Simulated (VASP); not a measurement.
# Cs2Se: band edges, masses and strain, part 11 of 11

The runs below take Cs2Se at its given cell and follow the band edges through several levels. The start is a computed cell from the Materials Project.

VASP 6.6.1, plane waves and PAW; the level of theory is named at each step.

So far, least gap on mesh and path (eV): step 3 (bands on a dense mesh) 1.07; step 18 (k-mesh 6×6×4, points per path segment 16, strain along y -0.5 %) 1.07; step 20 (k-mesh 6×6×4, points per path segment 16, strain along y 0.5 %) 1.06; step 22 (k-mesh 6×6×4, points per path segment 16, strain along z -0.5 %) 1.07; step 24 (k-mesh 6×6×4, points per path segment 16, strain along z 0.5 %) 1.06.

## (26) Orbitals for bands with HSE06

This step: PBE; plane waves and PAW (Cs_sv, Se) (VASP 6.6.1).

The hybrid starts from PBE orbitals, which saves many expensive cycles.

Contents of INCAR:

```
SYSTEM = Cs2Se
PREC = Accurate
ENCUT = 400
EDIFF = 1E-05
NELM = 100
ISMEAR = 0
SIGMA = 0.02
LREAL = .FALSE.
ALGO = Normal
GGA = PE
NBANDS = 18
LORBIT = 11
LWAVE = .TRUE.
LCHARG = .FALSE.
KPAR = 4
```

Contents of POSCAR:

```
Cs2Se
1.0
    5.5050069140      0.0000000000      0.0000000000
   -2.7525034570      4.7674758360      0.0000000000
    0.0000000000      0.0000000000      6.6264140000
Cs Se
2 1
Direct
    0.6666666670      0.3333333330      0.7857068537
    0.3333333330      0.6666666670      0.2142931463
    0.0000000000      0.0000000000      0.0000000000
```

Contents of KPOINTS:

```
Automatic mesh
0
Gamma
4 4 2
0 0 0
```

The projector-augmented-wave data sets are Cs_sv and Se (LDA family, release 64).

Started as:

```sh
> mpirun -np 4 vasp_std
```

The log of the run:

```text
[banner, memory and clock lines left out]
running    4 mpi-ranks, on    1 nodes
 distrk:  each k-point on    1 cores,    4 groups
 distr:  one band on    1 cores,    1 groups

 POSCAR found type information on POSCAR CsSe
 POSCAR found :  2 types and       3 ions
|                                                                             |
|               ----> ADVICE to this user running VASP <----                  |
|                                                                             |
|     You enforced a specific xc type in the INCAR file but a different       |
|     [... a line on the potential file left out ...]
|     I HOPE YOU KNOW WHAT YOU ARE DOING!                                     |
|                                                                             |

 LDA part: xc-table for (Slater+PW92), standard interpolation
 POSCAR, INCAR and KPOINTS ok, starting setup
 FFT: planning ... GRIDC
 FFT: planning ... GRID_SOFT
 FFT: planning ... GRID
 WAVECAR not read
 entering main loop
       N       E                     dE             d eps       ncg     rms          rms(c)
DAV:   1     0.145279599910E+03    0.14528E+03   -0.81711E+03   288   0.862E+02
DAV:   2     0.405264184525E+01   -0.14123E+03   -0.13660E+03   370   0.177E+02
DAV:   3    -0.980265340390E+01   -0.13855E+02   -0.13839E+02   318   0.610E+01
DAV:   4    -0.998257944003E+01   -0.17993E+00   -0.17988E+00   414   0.848E+00
DAV:   5    -0.998373419440E+01   -0.11548E-02   -0.11547E-02   350   0.618E-01    0.405E+00
DAV:   6    -0.835541490876E+01    0.16283E+01   -0.35390E+00   298   0.577E+00    0.233E+00
DAV:   7    -0.809374123544E+01    0.26167E+00   -0.16404E+00   356   0.407E+00    0.131E+00
DAV:   8    -0.811082239184E+01   -0.17081E-01   -0.22956E-01   320   0.188E+00    0.410E-01
DAV:   9    -0.811302589998E+01   -0.22035E-02   -0.29169E-01   334   0.194E+00    0.556E-01
DAV:  10    -0.810890009527E+01    0.41258E-02   -0.16106E-02   316   0.591E-01    0.270E-01
DAV:  11    -0.810739248593E+01    0.15076E-02   -0.27336E-02   308   0.500E-01    0.461E-02
DAV:  12    -0.810750617483E+01   -0.11369E-03   -0.16127E-03   332   0.196E-01    0.385E-02
DAV:  13    -0.810751166522E+01   -0.54904E-05   -0.30909E-04   312   0.699E-02    0.193E-02
DAV:  14    -0.810751760649E+01   -0.59413E-05   -0.57508E-05   370   0.365E-02
   1 F= -.81075176E+01 E0= -.81075176E+01  d E =-.248684E-34
 writing wavefunctions
```

It took 7.8 s on 4 MPI ranks of Intel Xeon Platinum 8488C (Sapphire Rapids), shared host; peak memory 0.87 GiB.

From OUTCAR (step 26):

```text
   k-points           NKPTS =      8   k-points in BZ     NKDIM =      8   number of bands    NBANDS=     18

   NELECT =      24.0000    total number of electrons

 E-fermi :   0.4588

 k-point     1 :       0.0000    0.0000    0.0000
  band No.  band energies     occupation
    ...
      8      -7.9561      2.00000
      9      -7.9561      2.00000
     10      -0.2611      2.00000
     11      -0.1331      2.00000
     12      -0.1331      2.00000
     13       1.5656      0.00000
     14       4.1786      0.00000
     15       4.6222      0.00000
     16       4.6222      0.00000
     17       5.2540      0.00000
    ...

  Total        0.6996060      0.6996060      0.6211010      0.0000000      0.0000000      0.0000000
  in kB        6.4452412      6.4452412      5.7220004      0.0000000      0.0000000      0.0000000
  external PRESSURE =       6.2041609 kB  Pullay stress =       0.0000000 kB

 POSITION                                       TOTAL-FORCE (eV/Angst)
 -----------------------------------------------------------------------------------
      2.75250      1.58916      5.20642        -0.000000     -0.000000     -0.207822
     -0.00000      3.17832      1.42000         0.000000      0.000000      0.207822
      0.00000      0.00000      0.00000        -0.000000      0.000000      0.000000
 -----------------------------------------------------------------------------------
    total drift:                                0.000000     -0.000000     -0.000000

  FREE ENERGIE OF THE ION-ELECTRON SYSTEM (eV)
  ---------------------------------------------------
  free  energy   TOTEN  =        -8.1075176065 eV

  energy  without entropy=       -8.1075176065  energy(sigma->0) =       -8.10751761

[... 6 parts as in an earlier step ...]

[... 10 further parts left out ...]
```

The PAW data sets were made with LDA, a small mismatch for this functional.

A gap read on the k-mesh alone can miss the band edges.

Numbers from this step:

* electronic steps: 14
* bands: 18
* irreducible k points: 8
* free energy (TOTEN): -8.108 eV
* Fermi energy: 0.4588 eV
* pressure: 0.6204 GPa
* gap on the k-mesh: 1.277 eV
* least direct gap on the k-mesh: 1.699 eV

Force by atom:

| atom | x (eV/Å) | y (eV/Å) | z (eV/Å) | size |
| --- | --- | --- | --- | --- |
| Cs1 | 0.000 | 0.000 | -0.208 | 0.208 |
| Cs2 | 0.000 | 0.000 | 0.208 | 0.208 |
| Se3 | 0.000 | 0.000 | 0.000 | 0.000 |

At this level the gap is 1.28 eV on the k-mesh of the self-consistent run, which can miss the band edges.

## (27) Bands with HSE06

This step: HSE06; plane waves and PAW (Cs_sv, Se) (VASP 6.6.1).

A quarter of screened exact exchange corrects much of the semilocal gap error; its cost forces a coarser mesh.

Contents of INCAR:

```
SYSTEM = Cs2Se
PREC = Accurate
ENCUT = 400
EDIFF = 1E-06
NELM = 100
ISMEAR = 0
SIGMA = 0.02
LREAL = .FALSE.
ALGO = Normal
LHFCALC = .TRUE.
AEXX = 0.25
GGA = PE
HFSCREEN = 0.2
LASPH = .TRUE.
NBANDS = 18
PRECFOCK = Fast
LORBIT = 11
LWAVE = .FALSE.
LCHARG = .FALSE.
KPAR = 4
ISIF = 2
```

POSCAR is that of step 26.

KPOINTS is that of step 26.

Contents of KPOINTS_OPT:

```
Line mode
8
Line-mode
Reciprocal
  0.00000000   0.00000000   0.00000000 GAMMA
  0.50000000   0.00000000   0.00000000 M

  0.50000000   0.00000000   0.00000000 M
  0.33333333   0.33333333   0.00000000 K

  0.33333333   0.33333333   0.00000000 K
  0.00000000   0.00000000   0.00000000 GAMMA

  0.00000000   0.00000000   0.00000000 GAMMA
  0.00000000   0.00000000   0.50000000 A

  0.00000000   0.00000000   0.50000000 A
  0.50000000   0.00000000   0.50000000 L

  0.50000000   0.00000000   0.50000000 L
  0.33333333   0.33333333   0.50000000 H

  0.33333333   0.33333333   0.50000000 H
  0.00000000   0.00000000   0.50000000 A

  0.50000000   0.00000000   0.50000000 L
  0.50000000   0.00000000   0.00000000 M

  0.33333333   0.33333333   0.00000000 K
  0.33333333   0.33333333   0.50000000 H
```

The run starts from files that an earlier step left in the folder.

Started as:

```sh
> mpirun -np 4 vasp_std
```

The log of the run:

```text
[banner, memory and clock lines left out]
running    4 mpi-ranks, on    1 nodes
 distrk:  each k-point on    1 cores,    4 groups
 distr:  one band on    1 cores,    1 groups

 POSCAR found type information on POSCAR CsSe
 POSCAR found :  2 types and       3 ions
 [... a notice as in an earlier step ...]

 LDA part: xc-table for (Slater+PW92), standard interpolation
 found WAVECAR, reading the header
 POSCAR, INCAR and KPOINTS ok, starting setup
 FFT: planning ... GRIDC
 FFT: planning ... GRID_SOFT
 FFT: planning ... GRID
 reading WAVECAR
 the WAVECAR file was read successfully
 initial charge from wavefunction
 entering main loop
       N       E                     dE             d eps       ncg     rms          rms(c)
DAV:   1    -0.943444132359E+01   -0.94344E+01   -0.13611E+00   288   0.681E+00    0.234E+00
DAV:   2    -0.944735473703E+01   -0.12913E-01   -0.22917E-02   332   0.937E-01    0.161E+00
DAV:   3    -0.944855198813E+01   -0.11973E-02   -0.62491E-03   352   0.417E-01    0.103E+00
DAV:   4    -0.944944092724E+01   -0.88894E-03   -0.22020E-03   334   0.224E-01    0.660E-01
DAV:   5    -0.944980586189E+01   -0.36493E-03   -0.34452E-04   354   0.104E-01    0.408E-01
DAV:   6    -0.944994151934E+01   -0.13566E-03   -0.79989E-05   336   0.598E-02    0.250E-01
DAV:   7    -0.945000662271E+01   -0.65103E-04   -0.35588E-05   310   0.406E-02    0.153E-01
DAV:   8    -0.945004036107E+01   -0.33738E-04   -0.15316E-05   310   0.268E-02    0.950E-02
DAV:   9    -0.945005885110E+01   -0.18490E-04   -0.73071E-06   318   0.179E-02    0.594E-02
DAV:  10    -0.945006942294E+01   -0.10572E-04   -0.35886E-06   312   0.122E-02    0.376E-02
DAV:  11    -0.945007558046E+01   -0.61575E-05   -0.16220E-06   244   0.827E-03    0.238E-02
DAV:  12    -0.945007916922E+01   -0.35888E-05   -0.89316E-07   246   0.637E-03    0.152E-02
DAV:  13    -0.945008130055E+01   -0.21313E-05   -0.42706E-07   240   0.440E-03    0.964E-03
DAV:  14    -0.945008255909E+01   -0.12585E-05   -0.25458E-07   238   0.338E-03    0.635E-03
DAV:  15    -0.945008331312E+01   -0.75403E-06   -0.12664E-07   232   0.236E-03
   1 F= -.94500833E+01 E0= -.94500833E+01  d E =-.879710E-16
 Start KPOINTS_OPT (optional k-point list driver)
k-point batch [1-8\72]
       N       E                     dE             ncg
DAV:   1    -0.552320967693E+03   -0.24718E+04      288
DAV:   2    -0.167475593586E+04   -0.11224E+04      322
DAV:   3    -0.184553635888E+04   -0.17078E+03      308
DAV:   4    -0.185037663836E+04   -0.48403E+01      398
DAV:   5    -0.185044050296E+04   -0.63865E-01      384
DAV:   6    -0.185044129064E+04   -0.78768E-03      382
DAV:   7    -0.185044130173E+04   -0.11093E-04      354
DAV:   8    -0.185044130190E+04   -0.17098E-06      308
[...]
k-point batch [65-72\72]
       N       E                     dE             ncg
DAV:   1    -0.599199376857E+03   -0.50399E+04      288
DAV:   2    -0.166882410406E+04   -0.10696E+04      326
DAV:   3    -0.183962897544E+04   -0.17080E+03      310
DAV:   4    -0.184526809543E+04   -0.56391E+01      382
DAV:   5    -0.184535342330E+04   -0.85328E-01      380
DAV:   6    -0.184535427395E+04   -0.85066E-03      376
DAV:   7    -0.184535428523E+04   -0.11276E-04      372
DAV:   8    -0.184535428540E+04   -0.16881E-06      266
```

It took 4.8 min on 4 MPI ranks; peak memory 1.3 GiB; 19 min of CPU time.

Parts of OUTCAR (step 27):

```text
   k-points           NKPTS =      8   k-points in BZ     NKDIM =     32   number of bands    NBANDS=     18

   NELECT =      24.0000    total number of electrons

  exchange ACFDT corr.  =         0.00000000  see jH, gK, PRB 81, 115126

 E-fermi :  -0.1542

 k-point     1 :       0.0000    0.0000    0.0000
  band No.  band energies     occupation
    ...
      8      -9.1015      2.00000
      9      -9.1015      2.00000
     10      -0.8183      2.00000
     11      -0.7103      2.00000
     12      -0.7103      2.00000
     13       1.7713      0.00000
     14       4.4820      0.00000
     15       5.0400      0.00000
     16       5.0400      0.00000
     17       5.6451      0.00000
    ...

  Total        0.4954135      0.4954135      0.4801502     -0.0000000      0.0000000      0.0000000
  in kB        4.5640826      4.5640826      4.4234664     -0.0000000      0.0000000      0.0000000
  external PRESSURE =       4.5172105 kB  Pullay stress =       0.0000000 kB

 POSITION                                       TOTAL-FORCE (eV/Angst)
 -----------------------------------------------------------------------------------
      2.75250      1.58916      5.20642        -0.000000      0.000000     -0.157980
     -0.00000      3.17832      1.42000        -0.000000     -0.000000      0.157980
      0.00000      0.00000      0.00000         0.000000      0.000000      0.000000
 -----------------------------------------------------------------------------------
    total drift:                                0.000000      0.000000      0.000000

  FREE ENERGIE OF THE ION-ELECTRON SYSTEM (eV)
  ---------------------------------------------------
  free  energy   TOTEN  =        -9.4500833131 eV

  energy  without entropy=       -9.4500833131  energy(sigma->0) =       -9.45008331

[... 7 parts as in an earlier step ...]

[... 9 further parts left out ...]
```

The k-mesh is coarse for exact exchange; levels may shift by about 0.1 eV on a finer one.

This step gave:

```yaml
electronic_steps: 15
free_energy_toten: -9.450 eV
fermi_energy: -0.1542 eV
pressure: 0.4517 GPa
least_gap_on_mesh_and_path: 2.035 eV
least_direct_gap_on_mesh_and_path: 2.482 eV
```

Electronic bands along the path, in eV, zero at the valence-band top; v1 is the highest filled band, c1 the lowest empty one:

| point | v4 | v3 | v2 | v1 | c1 | c2 | c3 | c4 |
| --- | --- | --- | --- | --- | --- | --- | --- | --- |
| Γ | -8.84 | -0.55 | -0.45 | -0.45 | 2.04 | 4.75 | 5.30 | 5.30 |
| 0.43 of the way | -8.70 | -0.58 | -0.35 | -0.34 | 2.66 | 4.04 | 4.79 | 5.25 |
| M | -8.65 | -0.58 | -0.17 | 0.00 | 3.54 | 3.75 | 3.83 | 5.40 |
| 0.57 of the way | -8.66 | -0.43 | -0.19 | -0.03 | 3.54 | 3.64 | 3.76 | 5.55 |
| K | -8.67 | -0.26 | -0.26 | -0.06 | 3.58 | 3.58 | 3.65 | 5.97 |
| 0.43 of the way | -8.66 | -0.51 | -0.35 | -0.12 | 3.14 | 3.80 | 4.22 | 5.43 |
| Γ | -8.84 | -0.55 | -0.45 | -0.45 | 2.04 | 4.75 | 5.30 | 5.30 |
| 0.43 of the way | -8.85 | -0.63 | -0.46 | -0.46 | 2.42 | 4.85 | 5.03 | 5.03 |
| A | -8.88 | -0.73 | -0.48 | -0.48 | 3.57 | 4.15 | 4.73 | 4.73 |
| 0.57 of the way | -8.69 | -0.60 | -0.28 | -0.27 | 3.55 | 4.30 | 5.11 | 5.17 |
| L | -8.59 | -0.60 | -0.15 | -0.06 | 3.72 | 4.17 | 4.79 | 5.53 |
| 0.43 of the way | -8.59 | -0.52 | -0.19 | -0.09 | 3.87 | 4.22 | 4.91 | 4.95 |
| H | -8.61 | -0.30 | -0.30 | -0.19 | 4.20 | 4.20 | 4.67 | 5.35 |
| 0.57 of the way | -8.72 | -0.56 | -0.44 | -0.27 | 3.55 | 4.41 | 4.85 | 4.97 |
| A | -8.88 | -0.73 | -0.48 | -0.48 | 3.57 | 4.15 | 4.73 | 4.73 |
| jump to L | -8.59 | -0.60 | -0.15 | -0.06 | 3.72 | 4.17 | 4.79 | 5.53 |
| 0.57 of the way | -8.63 | -0.59 | -0.16 | -0.03 | 3.66 | 3.83 | 4.11 | 5.44 |
| M | -8.65 | -0.58 | -0.17 | 0.00 | 3.54 | 3.75 | 3.83 | 5.40 |
| jump to K | -8.67 | -0.26 | -0.26 | -0.06 | 3.58 | 3.58 | 3.65 | 5.97 |
| 0.57 of the way | -8.62 | -0.28 | -0.28 | -0.14 | 3.90 | 3.90 | 4.15 | 5.65 |
| H | -8.61 | -0.30 | -0.30 | -0.19 | 4.20 | 4.20 | 4.67 | 5.35 |

Of the projections kept (Cs, Se), the largest for each band there; the rest of the weight can lie on other orbitals:

| point | v4 | v3 | v2 | v1 | c1 | c2 | c3 | c4 |
| --- | --- | --- | --- | --- | --- | --- | --- | --- |
| Γ | Cs 1.00 | Se 0.94 | Se 0.89 | Se 0.89 | Cs 0.68 | Cs 0.51 | Cs 0.94 | Cs 0.94 |
| M | Cs 0.87 | Se 0.89 | Se 0.87 | Se 0.90 | Cs 0.97 | Cs 0.66 | Cs 0.90 | Cs 0.94 |
| K | Cs 0.85 | Se 0.86 | Se 0.86 | Se 0.92 | Cs 0.89 | Cs 0.89 | Cs 0.95 | Cs 0.97 |
| Γ | Cs 1.00 | Se 0.94 | Se 0.89 | Se 0.89 | Cs 0.68 | Cs 0.51 | Cs 0.94 | Cs 0.94 |
| A | Cs 1.00 | Se 0.93 | Se 0.90 | Se 0.90 | Cs 0.50 | Cs 0.61 | Cs 0.94 | Cs 0.94 |
| L | Cs 0.90 | Se 0.90 | Se 0.87 | Se 0.88 | Cs 0.93 | Cs 0.76 | Cs 0.94 | Cs 0.53 |

The electronic bands as a text plot (rows in eV, shown from -8.0 to 4.7 only):

```
    4.5 | ++ ++         ++++    ++++++++   ++++++++++++++      ++
    3.9 |   ++++++++ +++++        +     ++++++ ++     +++++++++++
    3.4 |     +++++++++++        +++++++         ++++++  +++++
    2.9 |   ++           +      +
    2.3 | ++              ++ +++
    1.8 |+                  +
    1.3 |
    0.8 |
    0.2 |      *****                                    ****
   -0.3 |********************************************************
   -0.8 |   *****             *************        *********
   -1.4 |
   -1.9 |
   -2.4 |
   -3.0 |
   -3.5 |
   -4.0 |
   -4.6 |
   -5.1 |
   -5.6 |
   -6.1 |
   -6.7 |
   -7.2 |
   -7.7 |
         Γ      M   K        Γ    A      L   H       A|L  M|K   H
```

Force by atom:

| atom | x (eV/Å) | y (eV/Å) | z (eV/Å) | size |
| --- | --- | --- | --- | --- |
| Cs1 | 0.000 | 0.000 | -0.158 | 0.158 |
| Cs2 | 0.000 | 0.000 | 0.158 | 0.158 |
| Se3 | 0.000 | 0.000 | 0.000 | 0.000 |

At this level the gap is 2.04 eV. The largest force, 0.16 eV/Å, shows that the atoms would still move at this level, mesh and basis.

## (28) Results

* gap, LDA: 1.07 eV
* gap with spin-orbit coupling: 1.03 eV
* gap, HSE06 without spin-orbit coupling: 2.04 eV
* electron masses, over edge bands and x, y, z, with spin-orbit coupling: 0.33 to 0.37 electron masses
* hole masses, over edge bands and x, y, z, with spin-orbit coupling: 1.5 to 4.3 electron masses
* mean electronic dielectric constant: 3.58

In words: In this P-3m1 structure, which need not be the stable phase, the LDA gap is 1.07 eV and indirect; the smallest direct gap is 1.51 eV. Spin-orbit coupling changes the gap by -0.03 eV. HSE06, on a coarser mesh, gives 2.04 eV, 0.97 eV more. The two step lengths give masses within 2 % of each other, so the edges are near parabolic along x, y and z; other directions were not tested. Stretching all axes by 0.5 % moves the gap by -8 meV. Where a small direct gap sets a mass, a semilocal functional that makes the gap too small makes the mass too light; phonons, excitons and temperature are left out.

[Lines on the potential files, build, host, timing and source positions are cut from VASP's logs without a mark.]

[Logs are printed without paths, hosts, clocks, repeated set-up lines and the standing remarks that a program may print on its own settings, such as how far it seeks lower states.]

[Hosts, paths, dates, database ids (printed as entryN), source tags and the programs' standing remarks are cut or masked in the printed files.]

[In band tables of VASP the shares of atoms and orbitals are scaled to a sum of 1 inside the atoms' spheres.]
